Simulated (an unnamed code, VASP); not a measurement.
## TiS2 in two plane-wave programs

Wanted: the spread between two codes on one cell, functional and k mesh. The cell is taken from a series of runs on this material, whose earlier steps may have relaxed, scaled, displaced or heated it; both programs get it as it stands.

Method: plane waves, with VASP 6.6.1 beside it; PBE, in the unnamed code.

### Step 1. Set-up

It takes space group P-3m1 (No. 164, trigonal). Conventional cell: a = 3.414 Å, b = 3.414 Å, c = 6.596 Å, α = 90.00°, β = 90.00°, γ = 120.00°. Ti has 6 S at 2.43 Å nearest. Nearest to S lie 3 Ti at 2.43 Å. Farther neighbours and most contacts between anions are not listed.

As a file:

```cif
data_structure
_symmetry_space_group_name_H-M 'P 1'
_symmetry_Int_Tables_number 1
_cell_length_a 3.4143
_cell_length_b 3.4143
_cell_length_c 6.5956
_cell_angle_alpha 90.000
_cell_angle_beta 90.000
_cell_angle_gamma 120.000
_cell_volume 66.59
loop_
_atom_site_label
_atom_site_type_symbol
_atom_site_fract_x
_atom_site_fract_y
_atom_site_fract_z
_atom_site_occupancy
Ti1 Ti 0.00000 0.00000 0.00000 1
S2 S 0.33333 0.66667 0.21526 1
S3 S 0.66667 0.33333 0.78474 1
```

### Step 2. VASP: relaxation of cell and atoms, PBE

The relaxed volume is the usual yardstick between codes: in a stiff, nearly cubic crystal its relative difference is about their pressure difference at one cell divided by the bulk modulus.

Lines of VASP's logs that name or quote its potential files are left out.

File INCAR:

```
SYSTEM = TiS2
PREC = Accurate
ENCUT = 500
EDIFF = 1E-07
NELM = 120
ISMEAR = 0
SIGMA = 0.1
LREAL = .FALSE.
ALGO = Normal
GGA = PE
NBANDS = 18
LASPH = .TRUE.
LORBIT = 11
LWAVE = .FALSE.
LCHARG = .FALSE.
ISIF = 3
IBRION = 2
NSW = 80
EDIFFG = -0.005
GGA_COMPAT = .FALSE.
NELMIN = 4
KPAR = 2
```

File POSCAR:

```
TiS2
1.0
    3.4143160000      0.0000000000      0.0000000000
   -1.7071580000      2.9568840000      0.0000000000
    0.0000000000      0.0000000000      6.5956040000
Ti S
1 2
Direct
    0.0000000000      0.0000000000      0.0000000000
    0.3333333333      0.6666666667      0.2152589816
    0.6666666667      0.3333333333      0.7847410184
```

File KPOINTS:

```
Automatic mesh
0
Gamma
12 12 6
0 0 0
```

PAW data sets: Ti_sv and S (PBE family, release 64).

The run is started by

```
mpirun -np 2 vasp_std
```

Numbers of over 12 decimals in the logs are rounded to 6 here.

Log:

```text
[banner, memory and clock lines left out]
running    2 mpi-ranks, on    1 nodes
 distrk:  each k-point on    1 cores,    2 groups
 distr:  one band on    1 cores,    1 groups

 POSCAR found type information on POSCAR TiS
 POSCAR found :  2 types and       3 ions
 LDA part: xc-table for (Slater+PW92), standard interpolation
 POSCAR, INCAR and KPOINTS ok, starting setup
 FFT: planning ... GRIDC
 FFT: planning ... GRID_SOFT
 FFT: planning ... GRID
 WAVECAR not read
 entering main loop
       N       E                     dE             d eps       ncg     rms          rms(c)
DAV:   1     0.207081369736E+03    0.20708E+03   -0.11371E+04  3600   0.127E+03
DAV:   2    -0.201820997934E+01   -0.20910E+03   -0.20312E+03  3914   0.335E+02
DAV:   3    -0.230707559874E+02   -0.21053E+02   -0.20659E+02  5406   0.102E+02
DAV:   4    -0.238327813756E+02   -0.76203E+00   -0.76075E+00  4890   0.187E+01
DAV:   5    -0.238633131604E+02   -0.30532E-01   -0.30523E-01  5368   0.322E+00    0.144E+01
DAV:   6    -0.209879781567E+02    0.28753E+01   -0.29724E+01  4416   0.468E+01    0.110E+01
DAV:   7    -0.202547696020E+02    0.73321E+00   -0.16001E+01  4290   0.304E+01    0.601E+00
DAV:   8    -0.200535920527E+02    0.20118E+00   -0.34030E+00  3892   0.153E+01    0.302E+00
DAV:   9    -0.199676393106E+02    0.85953E-01   -0.51003E-01  4198   0.571E+00    0.763E-01
DAV:  10    -0.199658759660E+02    0.17633E-02   -0.30116E-02  4494   0.140E+00    0.437E-01
DAV:  11    -0.199701003145E+02   -0.42243E-02   -0.23666E-02  5206   0.115E+00    0.525E-01
DAV:  12    -0.199659849251E+02    0.41154E-02   -0.18873E-02  4954   0.102E+00    0.100E-01
DAV:  13    -0.199661503101E+02   -0.16539E-03   -0.51223E-04  3936   0.180E-01    0.867E-02
DAV:  14    -0.199660448305E+02    0.10548E-03   -0.45224E-04  4430   0.167E-01    0.211E-02
DAV:  15    -0.199660453804E+02   -0.54984E-06   -0.37331E-05  4084   0.352E-02    0.224E-02
DAV:  16    -0.199660453729E+02    0.74911E-08   -0.58063E-06  3916   0.134E-02    0.695E-03
DAV:  17    -0.199660453393E+02    0.33616E-07   -0.45474E-07  4776   0.411E-03
   1 F= -.19966045E+02 E0= -.19964899E+02  d E =-.199660E+02
[...]
2 F= -.19966074E+02 E0= -.19964914E+02  d E =-.291295E-04
[...]
3 F= -.19966075E+02 E0= -.19964913E+02  d E =-.292753E-04
 curvature:  -0.54 expect dE=-0.178E-04 dE for cont linesearch -0.981E-08
 trial: gam= 0.66816 g(F)=  0.247E-04 g(S)=  0.807E-05 ort =-0.953E-06 (trialstep = 0.953E+00)
 search vector abs. value=  0.540E-04
 bond charge predicted
       N       E                     dE             d eps       ncg     rms          rms(c)
DAV:   1    -0.199661050757E+02   -0.30517E-04   -0.24677E-03  3606   0.450E-01    0.354E-02
DAV:   2    -0.199660973352E+02    0.77406E-05   -0.20398E-04  3926   0.116E-01    0.192E-02
DAV:   3    -0.199660930102E+02    0.43250E-05   -0.27814E-05  4722   0.345E-02    0.135E-02
DAV:   4    -0.199660908388E+02    0.21714E-05   -0.16284E-05  4800   0.347E-02    0.733E-03
DAV:   5    -0.199660906697E+02    0.16909E-06   -0.17153E-06  5178   0.911E-03    0.371E-03
DAV:   6    -0.199660908756E+02   -0.20586E-06   -0.23867E-07  3432   0.341E-03    0.126E-03
DAV:   7    -0.199660909862E+02   -0.11066E-06   -0.43427E-08  2126   0.155E-03    0.277E-04
DAV:   8    -0.199660909933E+02   -0.71013E-08   -0.14104E-08  1998   0.903E-04
   4 F= -.19966091E+02 E0= -.19964916E+02  d E =-.163787E-04
 trial-energy change:   -0.000016  1 .order   -0.000017   -0.000031   -0.000004
 step:   1.1044(harm=  1.0774)  dis= 0.00111  next Energy=   -19.966091 (dE=-0.167E-04)
 reached required accuracy - stopping structural energy minimisation
```

From OUTCAR (step 2):

```text
ion  position               nearest neighbor table
   1  0.000  0.000  0.000-   2 2.43   3 2.43   3 2.43   2 2.43   3 2.43   2 2.43
   2  0.333  0.667  0.215-   1 2.43   1 2.43   1 2.43
   3  0.667  0.333  0.785-   1 2.43   1 2.43   1 2.43

  LATTYP: Found a hexagonal cell.
 ALAT       =     3.4143160000
 C/A-ratio  =     1.9317497267

 Subroutine GETGRP returns: Found 12 space group operations
 (whereof 12 operations were pure point group operations)

The static configuration has the point symmetry D_3d.

 Found    100 irreducible k-points:

   k-points           NKPTS =    100   k-points in BZ     NKDIM =    100   number of bands    NBANDS=     18

   dimension x,y,z NGX =    28 NGY =   28 NGZ =   48
   dimension x,y,z NGXF=    56 NGYF=   56 NGZF=   96

   ENCUT  =  500.0 eV  36.75 Ry    6.06 a.u.   6.23  6.23 12.03*2*pi/ulx,y,z

   NELECT =      24.0000    total number of electrons

 k-points in reciprocal lattice and weights: Automatic mesh
   0.00000000  0.00000000  0.00000000       0.001
   0.08333333  0.00000000  0.00000000       0.007
   0.16666667  0.00000000  0.00000000       0.007
   0.25000000  0.00000000  0.00000000       0.007
   0.33333333  0.00000000  0.00000000       0.007
   0.41666667  0.00000000  0.00000000       0.007
   0.50000000  0.00000000  0.00000000       0.003
   0.08333333  0.08333333  0.00000000       0.007
   0.16666667  0.08333333  0.00000000       0.014
[...]
0.33333333  0.25000000  0.50000000       0.014
   0.33333333  0.33333333  0.50000000       0.002

 average (electrostatic) potential at core
       1 -77.9360       2 -87.2272       3 -87.2272

 E-fermi :   3.8968

 k-point     1 :       0.0000    0.0000    0.0000
  band No.  band energies     occupation
    ...
      8       1.1411      2.00000
      9       1.1411      2.00000
     10       3.0176      2.00000
     11       3.9247      0.69334
     12       3.9247      0.69333
     13       4.3478      0.00000
     14       4.3478      0.00000
     15       4.8225      0.00000
     16       7.4772      0.00000
     17       7.4772      0.00000
    ...

 k-point     2 :       0.0833    0.0000    0.0000
  band No.  band energies     occupation
    ...
      8       0.9310      2.00000
      9       1.1699      2.00000
     10       3.1521      2.00000
     11       3.2272      2.00000
     12       3.5269      2.00000
     13       4.5053      0.00000
     14       4.7274      0.00000
     15       4.9851      0.00000
     16       7.2203      0.00000
     17       7.4149      0.00000
    ...

 k-point     3 :       0.1667    0.0000    0.0000
  band No.  band energies     occupation
    ...
      8       0.5104      2.00000
      9       1.2377      2.00000
     10       2.1064      2.00000
     11       3.0434      2.00000
     12       3.2596      2.00000
     13       4.4363      0.00000
     14       5.1387      0.00000
     15       5.2732      0.00000
     16       6.9010      0.00000
     17       7.3108      0.00000
    ...

  Total        0.0064558      0.0064558     -0.0122413      0.0000000     -0.0000000      0.0000000
  in kB        0.1555978      0.1555977     -0.2950385      0.0000000     -0.0000000      0.0000000
  external PRESSURE =       0.0053857 kB  Pullay stress =       0.0000000 kB

  energy-cutoff  :      500.00
  volume of cell :       66.48
      direct lattice vectors                 reciprocal lattice vectors
     3.411220882 -0.000000000  0.000000000     0.293150175  0.169250355 -0.000000000
    -1.705610441  2.954203550 -0.000000000     0.000000000  0.338500710 -0.000000000
     0.000000000  0.000000000  6.596439448     0.000000000  0.000000000  0.151596935

 POSITION                                       TOTAL-FORCE (eV/Angst)
 -----------------------------------------------------------------------------------
      0.00000      0.00000      6.59644        -0.000000      0.000000      0.000000
     -0.00000      1.96947      1.42129         0.000000      0.000000      0.004965
      1.70561      0.98473      5.17515        -0.000000     -0.000000     -0.004965
 -----------------------------------------------------------------------------------
    total drift:                               -0.000000     -0.000000      0.000000

  FREE ENERGIE OF THE ION-ELECTRON SYSTEM (eV)
  ---------------------------------------------------
  free  energy   TOTEN  =       -19.9660909933 eV

  energy  without entropy=      -19.9637418107  energy(sigma->0) =      -19.96491640

 reached required accuracy - stopping structural energy minimisation

 total charge
# of ion       s       p       d       tot
------------------------------------------
    1        2.189   6.192   1.788  10.168
    2        1.355   2.376   0.000   3.731
    3        1.355   2.376   0.000   3.731
--------------------------------------------------
tot          4.899  10.943   1.788  17.630

[... 3 further parts left out ...]
```

The run keeps the 12 symmetry operations of its start, so it cannot find a distortion of lower symmetry.

### Step 3. The unnamed code: relaxation of cell and atoms, PBE

The unnamed code runs on its PAW soft_1 files.

The same cell, functional, mesh and smearing now go to the unnamed code, which takes its cutoff from its data sets.

File input.yaml:

```yaml
crystal:
  lattice:
    - [3.4143156207, 0.0, 0.0]
    - [-1.7071578104, 2.9568840641, 0.0]
    - [0.0, 0.0, 6.5956035405]
  atoms:
    - { symbol: Ti, position: [0.0, 0.0, 0.0] }
    - { symbol: S, position: [0.3333333333, 0.6666666667, 0.2152589525] }
    - { symbol: S, position: [0.6666666667, 0.3333333333, 0.7847410475] }
kpoints:
  mp_grid: { grid: [12, 12, 6] }
hamiltonian:
  xc: pbe
  pseudopotentials: { kind: paw, paw: { folder: soft_1 } }
scf:
  occupations: { method: gaussian, width: 0.1 }
output:
  forces: true
  stress: true
  eigenvalues: true
relax:
  adjacent_minimum: "off"
  f_tol: 0.005
  max_steps: 80
  cell: { stress_tol: 0.05 }
```

The run is started by

```
dft run input.yaml --threads 8 --pin off --max-ram 20480MiB --backend cpu --events-out ev --progress --plain --runs-dir out
```

Log:

```text
Engine: dft, aarch64-unknown-linux-gnu
Pseudopotentials: kind: paw
Pseudopotential: Ti, paw, valence charge 12, recommended cutoff 420 eV (normal), soft_1/Ti.paw
Pseudopotential: S, paw, valence charge 6, recommended cutoff 420 eV (normal), soft_1/S.paw
Functional definition: PBE
  parameter kappa = 0.804
  parameter beta = 0.066725
  exchange = pbe_x(kappa = kappa, mu = beta*pi^2/3)
  correlation = pbe_c(beta = beta)
Crystal: 3 atoms, lattice volume = 66.587 Å³
Basis set: ecut = 420 eV, 1319 PW (Γ), exchange–correlation on 48×48×90 points (8 copies of the dense FFT grid, shifted against one another)
Bands: 16, of which v1, the nominal top of the filled ones, is band 12 counted from 1 (11 counted from 0)
Symmetry: 12 space group operations
Space group: P-3m1 (ITA 164), of the structure as read, at distance tolerance 4.1e-5 Å
k-points: 100 of 864
Non-local potential: Ti, projectors of the file, l = 0: 3, l = 1: 2, l = 2: 3, l = 3: 1
Non-local potential: S, projectors of the file, l = 0: 2, l = 1: 2, l = 2: 1
PAW form: soft (Blöchl's): semilocal exchange-correlation on the pseudo side does not see the compensation charge
PAW one-centre angular grid: Ti, 590 points (default); XC on 64 Gauss nodes
PAW one-centre angular grid: S, 110 points (default); XC on 64 Gauss nodes
Initial density: superposition of atomic densities (chi_scale 0.1, normalization cell, long waves kept (reshape's long-wave potential 0.14 eV rms))
Initial wavefunctions: pseudopotential atomic-orbital guess
Functional: x = pbe(κ = 0.804, μ = 0.219515), c = pbe(β = 0.066725)
SCF iter   1: F=—  HF=-4309.218663 eV  |F-HF|=—  |Δ(HF+E_count)|=         —  Δρ=7.24e-2  dr2=1.16e1  ethr=3.10e-3  ⟨swp⟩=6.4  Hψ=9440  notcnv=0
preconditioner: auto → LDOS  [metal: Δε(μ)=0.043 eV  Ē_g=6.341 eV  σ=0.100 eV  W_gap=0.24  n_scr=10 (ndim 8)  ℏωp=18.2 eV  f_vac=0.075  D(μ)=1.42/eV (n_scr^D=4)  β→1.0]
SCF iter   2: F=—  HF=-4309.135989 eV  |F-HF|=—  |Δ(HF+E_count)|=   8.27e-2  Δρ=6.22e-2  dr2=8.00e0  ethr=3.10e-3  ⟨swp⟩=5.7  Hψ=5471  notcnv=0
preconditioner: auto → none  [insulator: Δε(μ)=0.742 eV  Ē_g=7.585 eV  σ=0.100 eV  W_gap=1.00  n_scr=10 (ndim 8)  ℏωp=18.2 eV  f_vac=0.133  D(μ)=0.00/eV (n_scr^D=0)  ε∞_Penn≈6.8  β→0.5]
SCF iter   3: F=—  HF=-4307.791020 eV  |F-HF|=—  |Δ(HF+E_count)|=    1.34e0  Δρ=2.48e-2  dr2=6.78e-1  ethr=3.10e-3  ⟨swp⟩=4.0  Hψ=4517  notcnv=0
SCF iter   4: F=—  HF=-4307.705301 eV  |F-HF|=—  |Δ(HF+E_count)|=   8.57e-2  Δρ=7.89e-3  dr2=5.67e-2  ethr=2.83e-3  ⟨swp⟩=2.5  Hψ=2553  notcnv=0
SCF iter   5: F=—  HF=-4307.704039 eV  |F-HF|=—  |Δ(HF+E_count)|=   1.26e-3  Δρ=4.27e-3  dr2=2.03e-2  ethr=2.36e-4  ⟨swp⟩=1.2  Hψ=1741  notcnv=0
SCF iter   6: F=—  HF=-4307.702281 eV  |F-HF|=—  |Δ(HF+E_count)|=   1.76e-3  Δρ=6.75e-4  dr2=3.49e-4  ethr=8.44e-5  ⟨swp⟩=2.0  Hψ=1806  notcnv=0
SCF iter   7: F=—  HF=-4307.702307 eV  |F-HF|=—  |Δ(HF+E_count)|=   2.66e-5  Δρ=2.20e-4  dr2=4.89e-5  ethr=1.45e-6  ⟨swp⟩=2.2  Hψ=2370  notcnv=0
SCF iter   8: F=—  HF=-4307.702298 eV  |F-HF|=—  |Δ(HF+E_count)|=   9.44e-6  Δρ=8.74e-5  dr2=7.53e-6  ethr=2.04e-7  ⟨swp⟩=1.6  Hψ=1665  notcnv=0
SCF iter   9: F=-4307.702297 eV  HF=-4307.702297 eV  |F-HF|=2.78e-8  |Δ(HF+E_count)|=   6.24e-7  Δρ=6.90e-6  dr2=4.05e-8  ethr=4.17e-10  ⟨swp⟩=6.1  Hψ=9201  notcnv=0
SCF 1 converged in 9 iterations: F = -4307.702297 eV  dr2 = 4.05e-8
  greatest PAW one-centre occupation: 0.999 electrons in one spin orbital (limit 2), on the Ti atom at site 0 (counted from 0), in its partial waves of l = 0
relax step   1: F+E_penalty+E_count = -4307.70229723 eV  Δ(F+E_penalty+E_count) = +0.000e0 eV  max|allowed force component| = 4.656e-4 eV/Å  Δτ_max = 0.0000 Å  P = -0.008 GPa  Ω = 66.587 Å³  (9 SCF iters, dr2 threshold 1.00e-7 eV, accepted)
Initial density: handed on by an earlier stage of this run
Initial wavefunctions: pseudopotential atomic-orbital guess (no wavefunctions were taken with the density)
iter 1 solved again at ethr=8.97e-7 eV; its pass at ethr=3.10e-3 eV (dr2=2.15e-4 eV) is discarded
SCF iter   1: F=—  HF=-4307.702306 eV  |F-HF|=—  |Δ(HF+E_count)|=         —  Δρ=7.69e-6  dr2=4.22e-8  ethr=8.97e-7  ⟨swp⟩=3.7  Hψ=14058  notcnv=0
eigensolver tolerance schedule: the retry pair's looser diagonalisation over-reported the residual by 5100.09 of it (diagonalisation noise at an unbounded share of the residual, at the tolerance the schedule requests for it); recorded, not acted on — ethr = c·dr2/N_el stays at c = 1.0e-1
preconditioner: auto → LDOS  [metal: Δε(μ)=0.006 eV  Ē_g=6.895 eV  σ=0.100 eV  W_gap=0.03  n_scr=10 (ndim 8)  ℏωp=18.2 eV  f_vac=0.128  D(μ)=0.45/eV (n_scr^D=2)  β→1.0]
SCF iter   2: F=—  HF=-4307.702297 eV  |F-HF|=—  |Δ(HF+E_count)|=   8.67e-6  Δρ=1.41e-5  dr2=1.72e-7  ethr=1.76e-10  ⟨swp⟩=3.9  Hψ=3810  notcnv=0
SCF iter   3: F=—  HF=-4307.702297 eV  |F-HF|=—  |Δ(HF+E_count)|=   2.98e-8  Δρ=1.91e-6  dr2=6.73e-9  ethr=1.76e-10  ⟨swp⟩=2.1  Hψ=2653  notcnv=0
SCF iter   4: F=—  HF=-4307.702297 eV  |F-HF|=—  |Δ(HF+E_count)|=  4.31e-10  Δρ=1.50e-6  dr2=4.61e-9  ethr=2.80e-11  ⟨swp⟩=2.0  Hψ=2204  notcnv=0
SCF iter   5: F=—  HF=-4307.702297 eV  |F-HF|=—  |Δ(HF+E_count)|=  4.71e-10  Δρ=6.25e-7  dr2=6.87e-10  ethr=1.92e-11  ⟨swp⟩=1.0  Hψ=1600  notcnv=0
SCF iter   6: F=—  HF=-4307.702297 eV  |F-HF|=—  |Δ(HF+E_count)|=  7.64e-11  Δρ=1.34e-7  dr2=3.36e-11  ethr=2.86e-12  ⟨swp⟩=1.9  Hψ=1793  notcnv=0
SCF iter   7: F=-4307.702297 eV  HF=-4307.702297 eV  |F-HF|=2.73e-12  |Δ(HF+E_count)|=  3.64e-12  Δρ=1.80e-8  dr2=3.96e-13  ethr=1.00e-12  ⟨swp⟩=7.0  Hψ=7688  notcnv=0
SCF 2 converged in 7 iterations: F = -4307.702297 eV  dr2 = 3.96e-13
relax step   2: F+E_penalty+E_count = -4307.70229726 eV  Δ(F+E_penalty+E_count) = -3.039e-8 eV  max|allowed force component| = 4.795e-4 eV/Å  Δτ_max = 0.0000 Å  P = -0.008 GPa  Ω = 66.587 Å³  stress off target by 1.24e-2 GPa  SCF on the basis re-selected at this cell (its energy is not comparable with the rows above)  (7 SCF iters)
basis re-selected at this cell: Δ(F+E_penalty+E_count) = -3.039e-8 eV, ΔP = +0.000 GPa vs the last step (what re-selecting the basis moved, of the pressure what is left beyond the Pulay correction that the steps carried, after the strain that the cell walked since its last selection, with what the two solves' SCF thresholds leave and, on support functions, any second-order correction that the steps lacked; it is no m [...]
SCF converged after 7 iterations
Free energy (F): -4307.702297 eV
Harris-Foulkes:  -4307.702297 eV  (|F-HF|=2.73e-12)
Internal energy: -4307.700034 eV  (E = F + TS)
E sigma→0 (E₀):  -4307.701165 eV
Entropy (-TS):   -0.002264 eV (-0.755 meV/atom)
Fermi energy:    5.905573 eV
--- Per-component energies (eV) ---
  E_band       = -260.264633
  E_kinetic    = 489.308701
  E_local      = -2124.020531  (includes V_loc(G=0)·N_el)
  E_nonlocal   = 127.744086
  E_hartree    = 873.969930
  E_xc         = -293.996050
  E_vxc        = -310.830177  (∫ρ·V_xc dr)
  E_paw        = -2257.625763  (= ΣΔE_a)
  E_vpaw       = -190.406528  (= ΣTr[D̂ρ^β])
  E_aug_tail   = -0.000075  (compensation charges beyond the density's cutoff)
  E_ewald      = -1123.080332
  E_smearing   = -0.002264  (= −TS)
  E_closure    = 0.000000  (closes the sum)
  Σ components = -4307.702297   (vs F -4307.702297, Δ=0.00e0)
--- Forces (eV/Å), atoms counted from 1 ---
  atom   1  Ti     0.00000000    -0.00000000     0.00000000
  atom   2  S      0.00000000    -0.00000000     0.00047946
  atom   3  S     -0.00000000     0.00000000    -0.00047946
  max |Σ_I F_I| component: 5.42e-20 eV/Å
--- Stress (GPa, compression-positive) ---
       -0.012446      -0.000000      -0.000000
       -0.000000      -0.012446       0.000000
       -0.000000       0.000000       0.000457
  P = ⅓ Tr σ = -0.0081 GPa (-0.081 kbar)
--- Band table (eV; the first three rows and the last of 100) ---
  k-point 0: bands = [... 8 lower, 3.1328, 5.0306, 5.9237, 5.9237, 6.3502, 6.3502, 6.8378, 9.4854]
  k-point 1: bands = [... 8 lower, 3.1340, 4.7669, 5.9178, 5.9178, 6.3497, 6.3497, 6.9562, 9.4973]
  k-point 2: bands = [... 8 lower, 3.1366, 4.2787, 5.9062, 5.9062, 6.3486, 6.3486, 7.1246, 9.5213]
  k-point 99: bands = [... 8 lower, 1.9274, 3.1962, 3.5579, 3.5579, 7.0248, 7.4492, 7.4492, 9.2377]
--- Relaxed structure (1 steps of the walk, 1 accepted, 1 SCFs on fresh bases) ---
  F+E_penalty+E_count = -4307.70229726 eV   max|allowed force component| = 4.795e-4 eV/Å   (the final SCF, on the basis selected at the relaxed cell)
  cell:  # Å, volume = 66.5875 Å³
    - [3.414316, 2.8867531187119424e-11, 0.0]
    - [-1.707158, 2.956884, 0.0]
    - [0.0, 0.0, 6.5956035405]
  atoms:
    - { symbol: Ti, position: [0.0, 0.0, 0.0] }
    - { symbol: S, position: [0.333333, 0.666667, 0.215259] }
    - { symbol: S, position: [0.666667, 0.333333, 0.784741] }
```

The job ended after 1.9 s (8 threads of Arm Neoverse V2, shared host; peak memory 0.46 GiB).

In the SCF lines HF is the Harris–Foulkes energy and dr2 the Hartree energy of the density residual, in eV; the loop may stop once dr2 is under the threshold and the program's other checks hold. Hψ counts applications of the Hamiltonian.

### Step 4. Side by side

Known differences besides the potentials themselves: the cutoff is 420 eV in the unnamed code and 500 eV in VASP; the unnamed code adds a Pulay correction to the stress that steers its cell, VASP none. Total energies have different zeros and are not compared.

The two programs side by side:

```
                                         quantity  unnamed  VASP  difference
                                      volume (Å³)   66.59  66.48     +0.17 %
edge a after relaxation, in the typed setting (Å)   3.414  3.411     +0.09 %
edge c after relaxation, in the typed setting (Å)   6.596  6.596     -0.01 %
```

[end of part 1 of 2]

[Lines on the potential files, build, host, timing and source positions are cut from VASP's logs without a mark.]

[Logs are printed without paths, hosts, clocks, repeated set-up lines and the standing remarks that a program may print on its own settings, such as how far it seeks lower states.]

[Hosts, paths, dates, database ids (printed as entryN), source tags and the programs' standing remarks are cut or masked in the printed files.]

[VASP runs that did not converge can be left out without a line of their own.]
